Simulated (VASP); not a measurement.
# BeNi (Pm-3m) in VASP: further runs

The runs below take BeNi through relaxation of cell and atoms, with PBEsol.

All numbers are computed with VASP 6.6.1; they aren't measurements. Logs are shortened: lines on timing, memory, paths and dates and some standing lists are left out, and cuts for length are marked.

### Step 1. The cell of the first run

The structure is cubic, space group Pm-3m (No. 221). Conventional cell: a = 2.584 Å, b = 2.584 Å, c = 2.584 Å, α = 90.00°, β = 90.00°, γ = 90.00°. Be (site symmetry m-3m) has 8 Ni at 2.24 Å and 6 Be at 2.58 Å within 3.0 Å. Within 3.0 Å of Ni (site symmetry m-3m) lie 8 Be at 2.24 Å and 6 Ni at 2.58 Å.

### Step 2. Relaxation of cell and atoms, PBEsol, target pressure 4 GPa, at which the enthalpy is minimised

INCAR

```
SYSTEM = BeNi
PREC     = Accurate       ! precision mode
ENCUT    = 600            ! plane-wave cutoff, eV
EDIFF    = 1E-6           ! SCF threshold, eV
ISMEAR   = -1             ! smearing method
SIGMA    = 0.08           ! smearing width, eV
LREAL    = .FALSE.        ! projectors in reciprocal space
LASPH    = .TRUE.         ! aspherical terms in the spheres
NELM     = 60             ! most SCF steps
ALGO     = Normal         ! electronic algorithm
ISIF     = 3              ! what is computed and relaxed
LWAVE    = .FALSE.        ! write WAVECAR
LCHARG   = .FALSE.        ! write CHGCAR
GGA      = PS             ! functional
IBRION   = 2              ! ionic algorithm
NSW      = 100            ! ionic steps
EDIFFG   = -0.002         ! ionic threshold
PSTRESS  = 40.0
```

KPOINTS

```
Automatic mesh
0
G
  18 18 18
  0 0 0
```

POSCAR

```
BeNi
1.0
    2.5835161329      0.0000000000      0.0000000000
    0.0000000000      2.5835161329      0.0000000000
    0.0000000000      0.0000000000      2.5835161329
Be Ni
1 1
Direct
    0.0000000000      0.0000000000      0.0000000000
    0.5000000000      0.5000000000      0.5000000000
```

Potentials or basis: VASP PAW PBE potentials, release 64 (Be, Ni).

Launch:

```
$ cat potpaw_PBE.64/Be/POTCAR potpaw_PBE.64/Ni/POTCAR > POTCAR
$ mpirun -np 1 vasp_std > vasp.out
```

OUTCAR:

```text
SYSTEM = BeNi
   PREC = Accurate
   ENCUT = 600
   EDIFF = 1E-6
   ISMEAR = -1
   LREAL = .FALSE.
   LASPH = .TRUE.
   NELM = 60
   ISIF = 3
   GGA = PS
   IBRION = 2
   NSW = 100
   EDIFFG = -0.002
   PSTRESS = 40.0

 ion  position               nearest neighbor table
   1  0.000  0.000  0.000-   2 2.24   2 2.24   2 2.24   2 2.24   2 2.24   2 2.24   2 2.24   2 2.24

   2  0.500  0.500  0.500-   1 2.24   1 2.24   1 2.24   1 2.24   1 2.24   1 2.24   1 2.24   1 2.24

  LATTYP: Found a simple cubic cell.
 ALAT       =     2.5835161329

  Lattice vectors:

 A1 = (   2.5835161329,   0.0000000000,   0.0000000000)
 A2 = (   0.0000000000,   2.5835161329,   0.0000000000)
 A3 = (   0.0000000000,   0.0000000000,   2.5835161329)

Analysis of symmetry for initial positions (statically):
=====================================================================
 Subroutine PRICEL returns:
 Original cell was already a primitive cell.

 Routine SETGRP: Setting up the symmetry group for a
 simple cubic supercell.

 Subroutine GETGRP returns: Found 48 space group operations
 (whereof 48 operations were pure point group operations)
 out of a pool of 48 trial point group operations.

The static configuration has the point symmetry O_h .

Analysis of symmetry for dynamics (positions and initial velocities):
=====================================================================
 Subroutine PRICEL returns:
 Original cell was already a primitive cell.

 Routine SETGRP: Setting up the symmetry group for a
 simple cubic supercell.

 Subroutine GETGRP returns: Found 48 space group operations
 (whereof 48 operations were pure point group operations)
 out of a pool of 48 trial point group operations.

The dynamic configuration has the point symmetry O_h .

 Subroutine INISYM returns: Found 48 space group operations
 (whereof 48 operations are pure point group operations),
 and found     1 'primitive' translations

----------------------------------------------------------------------------------------

                                     Primitive cell

  volume of cell :      17.2438

  direct lattice vectors                    reciprocal lattice vectors
     2.583516133  0.000000000  0.000000000     0.387069385  0.000000000  0.000000000
     0.000000000  2.583516133  0.000000000     0.000000000  0.387069385  0.000000000
     0.000000000  0.000000000  2.583516133     0.000000000  0.000000000  0.387069385

  length of vectors
     2.583516133  2.583516133  2.583516133     0.387069385  0.387069385  0.387069385

  position of ions in fractional coordinates (direct lattice)
     0.000000000  0.000000000  0.000000000
     0.500000000  0.500000000  0.500000000

  ion indices of the primitive-cell ions
   primitive index   ion index
                 1           1
                 2           2

----------------------------------------------------------------------------------------

 KPOINTS: Automatic mesh

Automatic generation of k-mesh.
 Grid dimensions read from file:
 generate k-points for:   18   18   18

 Generating k-lattice:

  Cartesian coordinates                     Fractional coordinates (reciprocal lattice)
     0.021503855  0.000000000  0.000000000     0.055555556  0.000000000  0.000000000
     0.000000000  0.021503855  0.000000000     0.000000000  0.055555556  0.000000000
     0.000000000  0.000000000  0.021503855     0.000000000  0.000000000  0.055555556

  Length of vectors
     0.021503855  0.021503855  0.021503855

  Shift w.r.t. Gamma in fractional coordinates (k-lattice)
     0.000000000  0.000000000  0.000000000

 Subroutine IBZKPT returns following result:
 ===========================================

 Found    220 irreducible k-points:

 Following reciprocal coordinates:
            Coordinates               Weight
  0.000000  0.000000  0.000000      1.000000
  0.055556  0.000000  0.000000      6.000000
  0.111111  0.000000  0.000000      6.000000
  0.166667  0.000000  0.000000      6.000000
  0.222222  0.000000  0.000000      6.000000
  0.277778  0.000000  0.000000      6.000000
[... 16 lines left out ...]
  0.277778  0.111111  0.000000     24.000000
  0.333333  0.111111  0.000000     24.000000
 [... further k-points ...]
   k-points           NKPTS =    220   k-points in BZ     NKDIM =    220   number of bands    NBANDS=     10
   number of dos      NEDOS =    301   number of ions     NIONS =      2
   total plane-waves  NPLWV =  13824
   dimension x,y,z NGX =    24 NGY =   24 NGZ =   24
   dimension x,y,z NGXF=    48 NGYF=   48 NGZF=   48
   ions per type =               1   1
   NGX,Y,Z   is equivalent  to a cutoff of  15.44, 15.44, 15.44 a.u.
   NGXF,Y,Z  is equivalent  to a cutoff of  30.89, 30.89, 30.89 a.u.
 SYSTEM =  BeNi
   PREC   = accura    normal or accurate (medium, high low for compatibility)
   ISTART =      0    job   : 0-new  1-cont  2-samecut
   ICHARG =      2    charge: 1-file 2-atom 10-const
   ISPIN  =      1    spin polarized calculation?
   LNONCOLLINEAR =      F non collinear calculations
   LSORBIT =      F    spin-orbit coupling
   LASPH  =      T    aspherical Exc in radial PAW
   ENCUT  =  600.0 eV  44.10 Ry    6.64 a.u.   5.16  5.16  5.16*2*pi/ulx,y,z
   NELM   =     60;   NELMIN=  2; NELMDL= -5     # of ELM steps
   EDIFF  = 0.1E-05   stopping-criterion for ELM
   LREAL  =      F    real-space projection
   EDIFFG = -.2E-02   stopping-criterion for IOM
   NSW    =    100    number of steps for IOM
   IBRION =      2    ionic relax: 0-MD 1-quasi-New 2-CG
   NFREE  =      1    steps in history (QN), initial steepest desc. (CG)
   ISIF   =      3    stress and relaxation
   ISYM   =      2    0-nonsym 1-usesym 2-fastsym
   POTIM  = 0.5000    time-step for ionic-motion
   TEBEG  =    0.0;   TEEND  =   0.0 temperature during run
   PSTRESS=   40.0 pullay stress
   NELECT =      12.0000    total number of electrons
   NUPDOWN=      -1.0000    fix difference up-down
   EMIN   =  10.00;   EMAX   =-10.00  energy-range for DOS
   EFERMI =   0.00;   METHOD = LEGACY
   ISMEAR =    -1;   SIGMA  =   0.08  broadening in eV -4-tet -1-fermi 0-gaus
   EFERMI_NEDOS =   21; number of points for ismear=-14 and -15
   IALGO  =     38    algorithm
   IMIX   =      4    mixing-type and parameters
     AMIX     =   0.40;   BMIX     =  1.00
     AMIX_MAG =   1.60;   BMIX_MAG =  1.00
  volume/ion in A,a.u.               =       8.62        58.18
  Fermi-wavevector in a.u.,A,eV,Ry     =   1.450744  2.741508 28.635606  2.104658
  Thomas-Fermi vector in A             =   2.568321
   LORBIT       =      0    0 simple, 1 ext, 2 COOP (PROOUT), +10 PAW based schemes
   GGA     = PS    functional components
   LHFCALC =     F    Hartree Fock is set to
   AEXX    =    0.0000 exact exchange contribution
   IVDW    =     0    specifies the selected vdW correction
   LEPSILON=     F    determine dielectric tensor
   LRPA    =     F    only Hartree local field effects (RPA)
 conjugate gradient relaxation of ions
 non-spin polarized calculation
  energy-cutoff  :      600.00
  volume of cell :       17.24
 maximum number of plane-waves:       591
 NGX is ok and might be reduce to    24
   NGX = 11   NGY = 11   NGZ = 11

--------------------------------------- Ionic step        1  -------------------------------------------

 number of electron      12.0000003 magnetization

 Free energy of the ion-electron system (eV)
  ---------------------------------------------------
  ext. energy  EPLUGINS =         0.00000000
  ---------------------------------------------------
  free energy    TOTEN  =       -11.12590806 eV

  energy without entropy =      -11.10683731  energy(sigma->0) =      -11.11637268

------------------------ aborting loop because EDIFF is reached ----------------------------------------

  FORCE on cell =-STRESS in cart. coord.  units (eV):
  Direction    XX          YY          ZZ          XY          YZ          ZX
  --------------------------------------------------------------------------------------
  -------------------------------------------------------------------------------------
  Total        0.0251652      0.0251652      0.0251652      0.0000000      0.0000000      0.0000000
  in kB        2.3381745      2.3381745      2.3381745      0.0000000      0.0000000      0.0000000
  external PRESSURE =     -37.6618255 kB  Pullay stress =      40.0000000 kB
[... 61 lines left out ...]
  enthalpy is  TOTEN    =       -10.6979353859 eV   P V=        0.4180049085

--------------------------------------- Ionic step        3  -------------------------------------------

 number of electron      12.0000003 magnetization

 Free energy of the ion-electron system (eV)
  ---------------------------------------------------
  ext. energy  EPLUGINS =         0.00000000
  ---------------------------------------------------
  free energy    TOTEN  =       -11.12177108 eV

  energy without entropy =      -11.10311919  energy(sigma->0) =      -11.11244513

 E-fermi :   9.4529     XC(G=0): -12.7496

 val. band max:        9.4515687710   @ k =   0.5000   0.1111   0.0000
 cond. band min:       9.4553417544   @ k =   0.5000   0.1111   0.0556
 fundamental gap:      0.0037729834
 Fermi energy:         9.4528897062

 k-point     1 :       0.0000    0.0000    0.0000
  band No.  band energies     occupation
      1      -1.1712      2.00000
      2       5.6770      2.00000
      3       5.6770      2.00000
      4       8.0839      2.00000
      5       8.0839      2.00000
      6       8.0839      2.00000
      7      16.5408      0.00000
      8      16.5408      0.00000
      9      16.5408      0.00000
     10      23.9869      0.00000
[... 287 lines left out ...]
 k-point    24 :       0.3333    0.1111    0.0000
  band No.  band energies     occupation
      1       1.1962      2.00000
      2       5.4605      2.00000
      3       6.0704      2.00000
      4       7.1492      2.00000
      5       7.2755      2.00000
      6       8.0473      2.00000
      7      10.7503      0.00000
      8      18.1368      0.00000
      9      19.8022      0.00000
     10      25.4636      0.00000

 [... further k-points ...]
[... 5 lines left out ...]
  --------------------------------------------------------------------------------------
  -------------------------------------------------------------------------------------
  Total        0.4256383      0.4256383      0.4256383      0.0000000      0.0000000     -0.0000000
  in kB       40.2956249     40.2956249     40.2956249      0.0000000      0.0000000     -0.0000000
  external PRESSURE =       0.2956249 kB  Pullay stress =      40.0000000 kB
[... 17 lines left out ...]
  FREE ENERGIE OF THE ION-ELECTRON SYSTEM (eV)
  ---------------------------------------------------
  free  energy   TOTEN  =       -11.1217710767 eV

  energy  without entropy=      -11.1031191861  energy(sigma->0) =      -11.11244513

  enthalpy is  TOTEN    =       -10.6992553869 eV   P V=        0.4225156898

 reached required accuracy - stopping structural energy minimisation
```

Wall time 55 s (1 thread of AMD EPYC 9R45 (Zen 5), shared host); peak memory 0.16 GiB.

What came out:

- Free energy: -11.1218 eV
- Relaxed volume: 8.46 Å³/atom
- Relaxed cell: a = 2.567 Å, b = 2.567 Å, c = 2.567 Å, α = 90.00°, β = 90.00°, γ = 90.00°
- Space group after relaxing (to 0.1 Å): Pm-3m (No. 221)
- Energy change on relaxing (the run minimises the enthalpy): +2.1 meV/atom
- Ionic steps: 3
- Pressure after relaxing: 4.0 GPa
- Band gap on the k mesh: zero (bands 6 and 7 overlap by 6.55 eV)

The path:
```csv
step,energy change (eV),largest force (eV/Å),pressure (GPa),volume (Å³)
1,0.0000,0.0000,0.23,17.24
2,0.0100,0.0000,6.37,16.74
3,0.0041,0.0000,4.03,16.92
```

Final structure:
```
CELL_PARAMETERS angstrom
2.56743 0.00000 0.00000
0.00000 2.56743 0.00000
0.00000 0.00000 2.56743
ATOMIC_POSITIONS crystal
Be 0.00000 0.00000 0.00000
Ni 0.50000 0.50000 0.50000
```

Caveat: the cell is relaxed towards a set pressure, so the run minimises the enthalpy, not the energy; the PAW data sets were made with another functional, which shifts forces and pressure a little. Spin polarisation is off, so any magnetic state and its effect on volume and gap are missing.

### Step 3. Relaxation of cell and atoms, PBEsol, target pressure 7 GPa, at which the enthalpy is minimised

INCAR

```
SYSTEM = BeNi
ALGO = Normal
EDIFF = 1E-6
EDIFFG = -0.002
ENCUT = 600
GGA = PS
IBRION = 2
ISIF = 3
ISMEAR = -1
LASPH = .TRUE.
LCHARG = .FALSE.
LREAL = .FALSE.
LWAVE = .FALSE.
NELM = 60
NSW = 100
PREC = Accurate
PSTRESS = 70.0
SIGMA = 0.08
```

KPOINTS

```
k-points
0
G
  18 18 18
  0 0 0
```

POSCAR is that of step 2.

Potentials or basis: VASP PAW PBE potentials, release 64 (Be, Ni).

Launch:

```
$ cat potpaw_PBE.64/Be/POTCAR potpaw_PBE.64/Ni/POTCAR > POTCAR
$ mpirun -np 1 vasp_std > vasp.out
```

Run time: 93 s. Hardware: 1 thread of AMD EPYC 9R45 (Zen 5), shared host; peak memory 0.16 GiB.

The run converged. Its results:

| Quantity | Value |
| --- | --- |
| Free energy | -11.1143 eV |
| Relaxed volume | 8.35 Å³/atom |
| Relaxed cell | a = 2.556 Å, b = 2.556 Å, c = 2.556 Å, α = 90.00°, β = 90.00°, γ = 90.00° |
| Space group after relaxing (to 0.1 Å) | Pm-3m (No. 221) |
| Energy change on relaxing (the run minimises the enthalpy) | +5.8 meV/atom |
| Ionic steps | 13 |
| Pressure after relaxing | 7.0 GPa |
| Band gap on the k mesh | zero (bands 6 and 7 overlap by 6.60 eV) |

Step by step:
```csv
step,energy change (eV),largest force (eV/Å),pressure (GPa),volume (Å³)
1,0.0000,0.0000,0.23,17.24
2,0.0321,0.0000,11.87,16.35
3,0.0120,0.0000,7.04,16.69
4,0.0116,0.0000,6.87,16.70
5,0.0116,0.0000,7.13,16.70
6,0.0116,0.0000,6.78,16.70
7,0.0116,0.0000,6.88,16.70
8,0.0116,0.0000,6.88,16.70
9,0.0116,0.0000,6.88,16.70
10,0.0116,0.0000,6.88,16.70
11,0.0116,0.0000,6.90,16.70
12,0.0116,0.0000,6.92,16.70
13,0.0116,0.0000,6.97,16.70
```

Final structure:
```xyz
2
Lattice="2.5563 0.0000 0.0000 0.0000 2.5563 0.0000 0.0000 0.0000 2.5563" Properties=species:S:1:pos:R:3 pbc="T T T"
Be    0.0000    0.0000    0.0000
Ni    1.2781    1.2781    1.2781
```

Levels at points of the mesh, in eV from the Fermi level:
| k point | band 3 | band 4 | band 5 | band 6 | band 7 | band 8 | band 9 | band 10 |
| --- | --- | --- | --- | --- | --- | --- | --- | --- |
| (0.00, 0.00, 0.00) | -3.85 | -1.39 | -1.39 | -1.39 | 7.14 | 7.14 | 7.14 | 14.64 |
| (0.50, 0.00, 0.00) | -3.39 | -2.49 | -2.49 | -1.30 | 0.01 | 12.03 | 12.03 | 15.27 |
| (0.50, 0.50, 0.00) | -2.24 | -2.24 | -2.08 | -2.08 | -0.78 | 5.20 | 6.27 | 12.34 |
| (0.50, 0.50, 0.50) | -4.92 | -0.74 | -0.74 | 5.83 | 5.83 | 5.83 | 6.32 | 6.32 |

Caveat: the cell is relaxed towards a set pressure, so the run minimises the enthalpy, not the energy; the PAW data sets were made with another functional, which shifts forces and pressure a little. Spin polarisation is off, so any magnetic state and its effect on volume and gap are missing.
